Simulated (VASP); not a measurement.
# LiMg2 (R32) in VASP: a series of runs

Runs on LiMg2. Level: r2SCAN. Tasks: single point.

All numbers are computed with VASP 6.6.1; they aren't measurements. Logs are shortened: lines on timing, memory, paths and dates and some standing lists are left out, and cuts for length are marked.

**1. The cell of the first run**

It takes space group R32 (No. 155, trigonal). The conventional cell has a = 5.422 Å, b = 5.422 Å, c = 15.151 Å, α = 90.00°, β = 90.00°, γ = 120.00°. Li (site symmetry 3) has 9 Mg at 3.09 to 3.13 Å and 3 Li at 3.13 Å within 4.1 Å. Mg (site symmetry 2) has 4 Li at 3.09 to 3.12 Å and 8 Mg at 3.10 to 3.14 Å within 4.1 Å. Within 4.1 Å of Mg (site symmetry 32) lie 6 Mg at 3.11 Å and 6 Li at 3.13 Å.

**2. Single point, r2SCAN**

POSCAR reads:

```
LiMg2
1.0
    5.9419770000      0.0000000000      0.0000000000
    3.4680394362      4.8249137959      0.0000000000
    3.4680394362      1.7782106369      4.4852826074
Li Mg
2 4
Direct
    0.8337670000      0.8337670000      0.8337670000
    0.1662330000      0.1662330000      0.1662330000
    0.3304150000      0.0000000000      0.6695850000
    1.0000000000      0.6695850000      0.3304150000
    0.5000000000      0.5000000000      0.5000000000
    0.6695850000      0.3304150000      0.0000000000
```

INCAR.step1 reads:

```
SYSTEM = LiMg2
ALGO = Normal ; EDIFF = 1E-5
ENCUT = 830 ; GGA = PE
GGA_COMPAT = .False. ; ISMEAR = -1
LASPH = .True. ; LCHARG = .False.
LREAL = .False. ; LWAVE = .True.
NBANDS = 16 ; NELM = 120
PREC = Accurate ; SIGMA = 0.1
```

INCAR.step2 reads:

```
SYSTEM = LiMg2
ALGO = Normal ; EDIFF = 1E-6
ENCUT = 830 ; GGA_COMPAT = .False.
ISIF = 2 ; ISMEAR = -1
ISTART = 1 ; LASPH = .True.
LCHARG = .False. ; LMIXTAU = .True.
LREAL = .False. ; LWAVE = .False.
METAGGA = R2SCAN ; NBANDS = 16
NELM = 120 ; PREC = Accurate
SIGMA = 0.1
```

KPOINTS reads:

```
k-points
0
Gamma
  4 4 4
  0 0 0
```

Potentials or basis: VASP PAW PBE potentials, release 64 (Li_sv, Mg).

The run is started by

```console
$ cat potpaw_PBE.64/Li_sv/POTCAR potpaw_PBE.64/Mg/POTCAR > POTCAR
$ cp INCAR.step1 INCAR
$ mpirun -np 1 vasp_std > vasp.out
$ cp INCAR.step2 INCAR
$ mpirun -np 1 vasp_std > vasp.out
```

OUTCAR:

```text
SYSTEM = LiMg2
   EDIFF = 1E-6
   ENCUT = 830
   ISIF = 2
   ISMEAR = -1
   ISTART = 1
   LASPH = .True.
   LREAL = .False.
   METAGGA = R2SCAN
   NELM = 120
   PREC = Accurate

 ion  position               nearest neighbor table
   1  0.834  0.834  0.834-   4 3.09   3 3.09   6 3.09   4 3.12   3 3.12   6 3.12   5 3.13   5 3.13
                             5 3.13
   2  0.166  0.166  0.166-   3 3.09   6 3.09   4 3.09   3 3.12   6 3.12   4 3.12   5 3.13   5 3.13
                             5 3.13
   3  0.330  0.000  0.670-   2 3.09   1 3.09   4 3.10   6 3.10   5 3.11   5 3.11   2 3.12   1 3.12
                             6 3.14   4 3.14   4 3.14   6 3.14
   4  0.000  0.670  0.330-   1 3.09   2 3.09   3 3.10   6 3.10   5 3.11   5 3.11   1 3.12   2 3.12
                             6 3.14   3 3.14   6 3.14   3 3.14
   5  0.500  0.500  0.500-   6 3.11   6 3.11   4 3.11   4 3.11   3 3.11   3 3.11   1 3.13   2 3.13
                             1 3.13   2 3.13   1 3.13   2 3.13
   6  0.670  0.330  0.000-   2 3.09   1 3.09   3 3.10   4 3.10   5 3.11   5 3.11   2 3.12   1 3.12
                             3 3.14   4 3.14   4 3.14   3 3.14

  LATTYP: Found a trigonal (rhomboedric) cell.
 ALAT       =     5.9419770000
 COS(alpha) =     0.5836507674

  Lattice vectors:

 A1 = (   5.9419770000,   0.0000000000,   0.0000000000)
 A2 = (   3.4680394362,   4.8249137959,   0.0000000000)
 A3 = (   3.4680394362,   1.7782106369,   4.4852826074)

Analysis of symmetry for initial positions (statically):
=====================================================================
 Subroutine PRICEL returns:
 Original cell was already a primitive cell.

 Routine SETGRP: Setting up the symmetry group for a
 trigonal (rhombohedral) supercell.

 Subroutine GETGRP returns: Found  6 space group operations
 (whereof  6 operations were pure point group operations)
 out of a pool of 12 trial point group operations.

The static configuration has the point symmetry D_3 .

Analysis of symmetry for dynamics (positions and initial velocities):
=====================================================================
 Subroutine PRICEL returns:
 Original cell was already a primitive cell.

 Routine SETGRP: Setting up the symmetry group for a
 trigonal (rhombohedral) supercell.

 Subroutine GETGRP returns: Found  6 space group operations
 (whereof  6 operations were pure point group operations)
 out of a pool of 12 trial point group operations.

The dynamic configuration has the point symmetry D_3 .

 Subroutine INISYM returns: Found  6 space group operations
 (whereof  6 operations are pure point group operations),
 and found     1 'primitive' translations

----------------------------------------------------------------------------------------

                                     Primitive cell

  volume of cell :     128.5909

  direct lattice vectors                    reciprocal lattice vectors
     5.941977000  0.000000000  0.000000000     0.168294155 -0.120966051 -0.082168211
     3.468039436  4.824913796  0.000000000     0.000000000  0.207257589 -0.082168211
     3.468039436  1.778210637  4.485282607     0.000000000  0.000000000  0.222951392

  length of vectors
     5.941977000  5.941977000  5.941977000     0.222951392  0.222951392  0.222951392

  position of ions in fractional coordinates (direct lattice)
     0.833767000  0.833767000  0.833767000
     0.166233000  0.166233000  0.166233000
     0.330415000  0.000000000  0.669585000
     1.000000000  0.669585000  0.330415000
     0.500000000  0.500000000  0.500000000
     0.669585000  0.330415000  0.000000000

  ion indices of the primitive-cell ions
   primitive index   ion index
                 1           1
                 2           2
                 3           3
                 4           4
                 5           5
                 6           6

----------------------------------------------------------------------------------------

 KPOINTS: k-points

Automatic generation of k-mesh.
 Grid dimensions read from file:
 generate k-points for:    4    4    4

 Generating k-lattice:

  Cartesian coordinates                     Fractional coordinates (reciprocal lattice)
     0.042073539 -0.030241513 -0.020542053     0.250000000 -0.000000000  0.000000000
     0.000000000  0.051814397 -0.020542053     0.000000000  0.250000000  0.000000000
     0.000000000  0.000000000  0.055737848     0.000000000  0.000000000  0.250000000

  Length of vectors
     0.055737848  0.055737848  0.055737848

  Shift w.r.t. Gamma in fractional coordinates (k-lattice)
     0.000000000  0.000000000  0.000000000

 Subroutine IBZKPT returns following result:
 ===========================================

 Found     13 irreducible k-points:

 Following reciprocal coordinates:
            Coordinates               Weight
  0.000000  0.000000  0.000000      1.000000
  0.250000 -0.000000  0.000000      6.000000
  0.500000 -0.000000  0.000000      3.000000
  0.250000  0.250000  0.000000      6.000000
  0.500000  0.250000  0.000000     12.000000
 -0.250000  0.250000  0.000000      6.000000
  0.500000  0.500000  0.000000      3.000000
  0.250000  0.250000  0.250000      2.000000
  0.500000  0.250000  0.250000      6.000000
 -0.250000  0.250000  0.250000      6.000000
  0.500000  0.500000  0.250000      6.000000
 -0.250000  0.500000  0.250000      6.000000
  0.500000  0.500000  0.500000      1.000000
   k-points           NKPTS =     13   k-points in BZ     NKDIM =     13   number of bands    NBANDS=     16
   number of dos      NEDOS =    301   number of ions     NIONS =      6
   total plane-waves  NPLWV = 175616
   dimension x,y,z NGX =    56 NGY =   56 NGZ =   56
   dimension x,y,z NGXF=   112 NGYF=  112 NGZF=  112
   ions per type =               2   4
   NGX,Y,Z   is equivalent  to a cutoff of  15.67, 15.67, 15.67 a.u.
   NGXF,Y,Z  is equivalent  to a cutoff of  31.34, 31.34, 31.34 a.u.
 SYSTEM =  LiMg2
   PREC   = accura    normal or accurate (medium, high low for compatibility)
   ISTART =      1    job   : 0-new  1-cont  2-samecut
   ICHARG =      0    charge: 1-file 2-atom 10-const
   ISPIN  =      1    spin polarized calculation?
   LNONCOLLINEAR =      F non collinear calculations
   LSORBIT =      F    spin-orbit coupling
   LASPH  =      T    aspherical Exc in radial PAW
   ENCUT  =  830.0 eV  61.00 Ry    7.81 a.u.  13.96 13.96 13.96*2*pi/ulx,y,z
   NELM   =    120;   NELMIN=  2; NELMDL=  0     # of ELM steps
   EDIFF  = 0.1E-05   stopping-criterion for ELM
   LREAL  =      F    real-space projection
   EDIFFG = 0.1E-04   stopping-criterion for IOM
   NSW    =      0    number of steps for IOM
   IBRION =     -1    ionic relax: 0-MD 1-quasi-New 2-CG
   NFREE  =      0    steps in history (QN), initial steepest desc. (CG)
   ISIF   =      2    stress and relaxation
   ISYM   =      2    0-nonsym 1-usesym 2-fastsym
   POTIM  = 0.5000    time-step for ionic-motion
   TEBEG  =    0.0;   TEEND  =   0.0 temperature during run
   PSTRESS=    0.0 pullay stress
   NELECT =      14.0000    total number of electrons
   NUPDOWN=      -1.0000    fix difference up-down
   EMIN   =  10.00;   EMAX   =-10.00  energy-range for DOS
   EFERMI =   0.00;   METHOD = LEGACY
   ISMEAR =    -1;   SIGMA  =   0.10  broadening in eV -4-tet -1-fermi 0-gaus
   EFERMI_NEDOS =   21; number of points for ismear=-14 and -15
   IALGO  =     38    algorithm
   IMIX   =      4    mixing-type and parameters
     AMIX     =   0.40;   BMIX     =  1.00
     AMIX_MAG =   1.60;   BMIX_MAG =  1.00
  volume/ion in A,a.u.               =      21.43       144.63
  Fermi-wavevector in a.u.,A,eV,Ry     =   0.781713  1.477224  8.314185  0.611075
  Thomas-Fermi vector in A             =   1.885288
   LORBIT       =      0    0 simple, 1 ext, 2 COOP (PROOUT), +10 PAW based schemes
   METAGGA = R2SCAN    functional components
   LHFCALC =     F    Hartree Fock is set to
   AEXX    =    0.0000 exact exchange contribution
   IVDW    =     0    specifies the selected vdW correction
   LEPSILON=     F    determine dielectric tensor
   LRPA    =     F    only Hartree local field effects (RPA)
 non-spin polarized calculation
  energy-cutoff  :      830.00
  volume of cell :      128.59
 maximum number of plane-waves:      7038
   NGX = 27   NGY = 27   NGZ = 27

 number of electron      14.0000001 magnetization

 Free energy of the ion-electron system (eV)
  ---------------------------------------------------
  ext. energy  EPLUGINS =         0.00000000
  ---------------------------------------------------
  free energy    TOTEN  =       -21.60879766 eV

  energy without entropy =      -21.54165142  energy(sigma->0) =      -21.57522454

 E-fermi :   2.0575     XC(G=0):  -8.6693

 val. band max:        1.9601704349   @ k =   0.2500   0.2500   0.2500
 cond. band min:       2.0700875105   @ k =   0.5000   0.5000   0.5000
 fundamental gap:      0.1099170756
 Fermi energy:         2.0574960138

 k-point     1 :       0.0000    0.0000    0.0000
  band No.  band energies     occupation
      1     -45.8473      2.00000
      2     -45.8397      2.00000
      3      -4.5227      2.00000
      4       0.7983      1.99999
      5       2.0942      0.81852
      6       2.5501      0.01441
[... 8 lines left out ...]
     15       5.4857      0.00000
     16       5.9803      0.00000

 k-point     2 :       0.2500   -0.0000    0.0000
  band No.  band energies     occupation
      1     -45.8463      2.00000
      2     -45.8407      2.00000
      3      -4.0604      2.00000
      4      -0.3615      2.00000
      5       0.8371      1.99999
      6       1.4781      1.99393
[... 8 lines left out ...]
     15       7.4615      0.00000
     16       8.1394      0.00000
[... 178 lines left out ...]
      5      -1.1435      2.00000
      6      -0.7463      2.00000
[... 8 lines left out ...]
     15       7.9915      0.00000
     16       8.5027      0.00000

 k-point    13 :       0.5000    0.5000    0.5000
  band No.  band energies     occupation
      1     -45.8473      2.00000
      2     -45.8397      2.00000
      3      -3.6280      2.00000
      4      -2.2878      2.00000
      5       2.0701      0.93713
      6       2.0701      0.93713
[... 8 lines left out ...]
     15       6.7706      0.00000
     16       7.0459      0.00000

------------------------ aborting loop because EDIFF is reached ----------------------------------------

  FORCE on cell =-STRESS in cart. coord.  units (eV):
  Direction    XX          YY          ZZ          XY          YZ          ZX
  --------------------------------------------------------------------------------------
  -------------------------------------------------------------------------------------
  Total       -0.5655373      0.2541024      0.4115592     -0.5701623     -0.1985812     -0.3872923
  in kB       -7.0463061      3.1659859      5.1278172     -7.1039314     -2.4742197     -4.8254641
  external PRESSURE =       0.4158323 kB  Pullay stress =       0.0000000 kB

 VOLUME and BASIS-vectors are now :
 -----------------------------------------------------------------------------
  energy-cutoff  :      830.00
  volume of cell :      128.59
      direct lattice vectors                 reciprocal lattice vectors
     5.941977000  0.000000000  0.000000000     0.168294155 -0.120966051 -0.082168211
     3.468039436  4.824913796  0.000000000     0.000000000  0.207257589 -0.082168211
     3.468039436  1.778210637  4.485282607     0.000000000  0.000000000  0.222951392

 POSITION                                       TOTAL-FORCE (eV/Angst)
 -----------------------------------------------------------------------------------
     10.73730      5.50547      3.73968        -0.012885     -0.006607     -0.004488
      2.14076      1.09766      0.74560         0.012885      0.006607      0.004488
      4.28547      1.19066      3.00328         0.007265     -0.005222     -0.013172
      3.46804      3.81824      1.48200        -0.000000     -0.008947      0.013172
      6.43903      3.30156      2.24264        -0.000000      0.000000      0.000000
      5.12455      1.59422      0.00000        -0.007265      0.014169      0.000000
 -----------------------------------------------------------------------------------
    total drift:                                0.000000     -0.000000      0.000000

  FREE ENERGIE OF THE ION-ELECTRON SYSTEM (eV)
  ---------------------------------------------------
  free  energy   TOTEN  =       -21.6087976624 eV

  energy  without entropy=      -21.5416514161  energy(sigma->0) =      -21.57522454
```

Wall time 8.4 min (1 thread of Intel Xeon 8259CL, shared host); peak memory 0.47 GiB.

What came out:

```yaml
Free_energy: -21.6088 eV
Pressure: 0.0 GPa
Largest_force: 0.016 eV/Å
Band_gap_on_the_k_mesh: zero (bands 7 and 8 overlap by 1.51 eV)
```

Forces in eV/Å, atoms in the order of the input:
```
Li  -0.013 -0.007 -0.004
Li   0.013  0.007  0.004
Mg   0.007 -0.005 -0.013
Mg   0.000 -0.009  0.013
Mg   0.000  0.000  0.000
Mg  -0.007  0.014  0.000
```

Stress tensor (GPa, compression positive):
```
-0.70 -0.71 -0.48
-0.71  0.32 -0.25
-0.48 -0.25  0.51
```

Caveat: the PAW data sets were made with another functional, which shifts forces and pressure a little.

**3. Single point, r2SCAN**

POSCAR is that of step 2.

INCAR.step1 reads:

```
SYSTEM = LiMg2
PREC = Accurate
ENCUT = 830
ISMEAR = -1
SIGMA = 0.1
LREAL = .False.
LASPH = .True.
NELM = 120
NBANDS = 16
GGA = PE
ALGO = Normal
EDIFF = 1E-5
LWAVE = .True.
LCHARG = .False.
GGA_COMPAT = .False.
```

INCAR.step2 reads:

```
SYSTEM = LiMg2
PREC = Accurate
ENCUT = 830
EDIFF = 1E-6
ISMEAR = -1
SIGMA = 0.1
LREAL = .False.
LASPH = .True.
NELM = 120
ALGO = Normal
ISIF = 2
LWAVE = .False.
LCHARG = .False.
METAGGA = R2SCAN
LMIXTAU = .True.
NBANDS = 16
ISTART = 1
GGA_COMPAT = .False.
```

KPOINTS reads:

```
regular mesh
0
Gamma
  5 5 5
  0 0 0
```

Potentials or basis: VASP PAW PBE potentials, release 64 (Li_sv, Mg).

The run is started by

```console
$ cat potpaw_PBE.64/Li_sv/POTCAR potpaw_PBE.64/Mg/POTCAR > POTCAR
$ cp INCAR.step1 INCAR
$ mpirun -np 1 vasp_std > vasp.out
$ cp INCAR.step2 INCAR
$ mpirun -np 1 vasp_std > vasp.out
```

OUTCAR:

```text
SYSTEM = LiMg2
   PREC = Accurate
   ENCUT = 830
   EDIFF = 1E-6
   ISMEAR = -1
   LREAL = .False.
   LASPH = .True.
   NELM = 120
   ISIF = 2
   METAGGA = R2SCAN
   ISTART = 1

 ion  position               nearest neighbor table
   1  0.834  0.834  0.834-   4 3.09   3 3.09   6 3.09   4 3.12   3 3.12   6 3.12   5 3.13   5 3.13
                             5 3.13
   2  0.166  0.166  0.166-   3 3.09   6 3.09   4 3.09   3 3.12   6 3.12   4 3.12   5 3.13   5 3.13
                             5 3.13
   3  0.330  0.000  0.670-   2 3.09   1 3.09   4 3.10   6 3.10   5 3.11   5 3.11   2 3.12   1 3.12
[... 566 lines left out ...]
  -------------------------------------------------------------------------------------
  Total        0.0611221     -0.0070433     -0.0201383      0.0474177      0.0165150      0.0322092
  in kB        0.7615506     -0.0877565     -0.2509125      0.5907997      0.2057689      0.4013106
  external PRESSURE =       0.1409605 kB  Pullay stress =       0.0000000 kB

 VOLUME and BASIS-vectors are now :
 -----------------------------------------------------------------------------
  energy-cutoff  :      830.00
  volume of cell :      128.59
      direct lattice vectors                 reciprocal lattice vectors
     5.941977000  0.000000000  0.000000000     0.168294155 -0.120966051 -0.082168211
     3.468039436  4.824913796  0.000000000     0.000000000  0.207257589 -0.082168211
     3.468039436  1.778210637  4.485282607     0.000000000  0.000000000  0.222951392

 POSITION                                       TOTAL-FORCE (eV/Angst)
 -----------------------------------------------------------------------------------
     10.73730      5.50547      3.73968        -0.020395     -0.010457     -0.007103
      2.14076      1.09766      0.74560         0.020395      0.010457      0.007103
      4.28547      1.19066      3.00328         0.007839     -0.005634     -0.014211
      3.46804      3.81824      1.48200        -0.000000     -0.009653      0.014211
      6.43903      3.30156      2.24264        -0.000000     -0.000000      0.000000
      5.12455      1.59422      0.00000        -0.007839      0.015288      0.000000
 -----------------------------------------------------------------------------------
    total drift:                                0.000000     -0.000000      0.000000

  FREE ENERGIE OF THE ION-ELECTRON SYSTEM (eV)
  ---------------------------------------------------
  free  energy   TOTEN  =       -21.5729459273 eV

  energy  without entropy=      -21.4942202582  energy(sigma->0) =      -21.53358309
```

Run time: 8.9 min. Hardware: 1 thread of Intel Xeon 8259CL, shared host; peak memory 0.49 GiB.

Results:

```
Free energy            : -21.5729 eV
Pressure               : 0.0 GPa
Largest force          : 0.024 eV/Å
Band gap on the k mesh : zero (bands 7 and 8 overlap by 1.43 eV)
```

Forces in eV/Å, atoms in the order of the input:
```
Li  -0.020 -0.010 -0.007
Li   0.020  0.010  0.007
Mg   0.008 -0.006 -0.014
Mg   0.000 -0.010  0.014
Mg   0.000  0.000  0.000
Mg  -0.008  0.015  0.000
```

Levels at points of the mesh, in eV from the Fermi level:
| k point | band 5 | band 6 | band 7 | band 8 | band 9 | band 10 |
| --- | --- | --- | --- | --- | --- | --- |
| (0.00, 0.00, 0.00) | 0.10 | 0.55 | 0.55 | 0.62 | 0.72 | 0.97 |

Caveat: the PAW data sets were made with another functional, which shifts forces and pressure a little.

The gap in the log of VASP goes by the Fermi energy; the results here count the filled bands.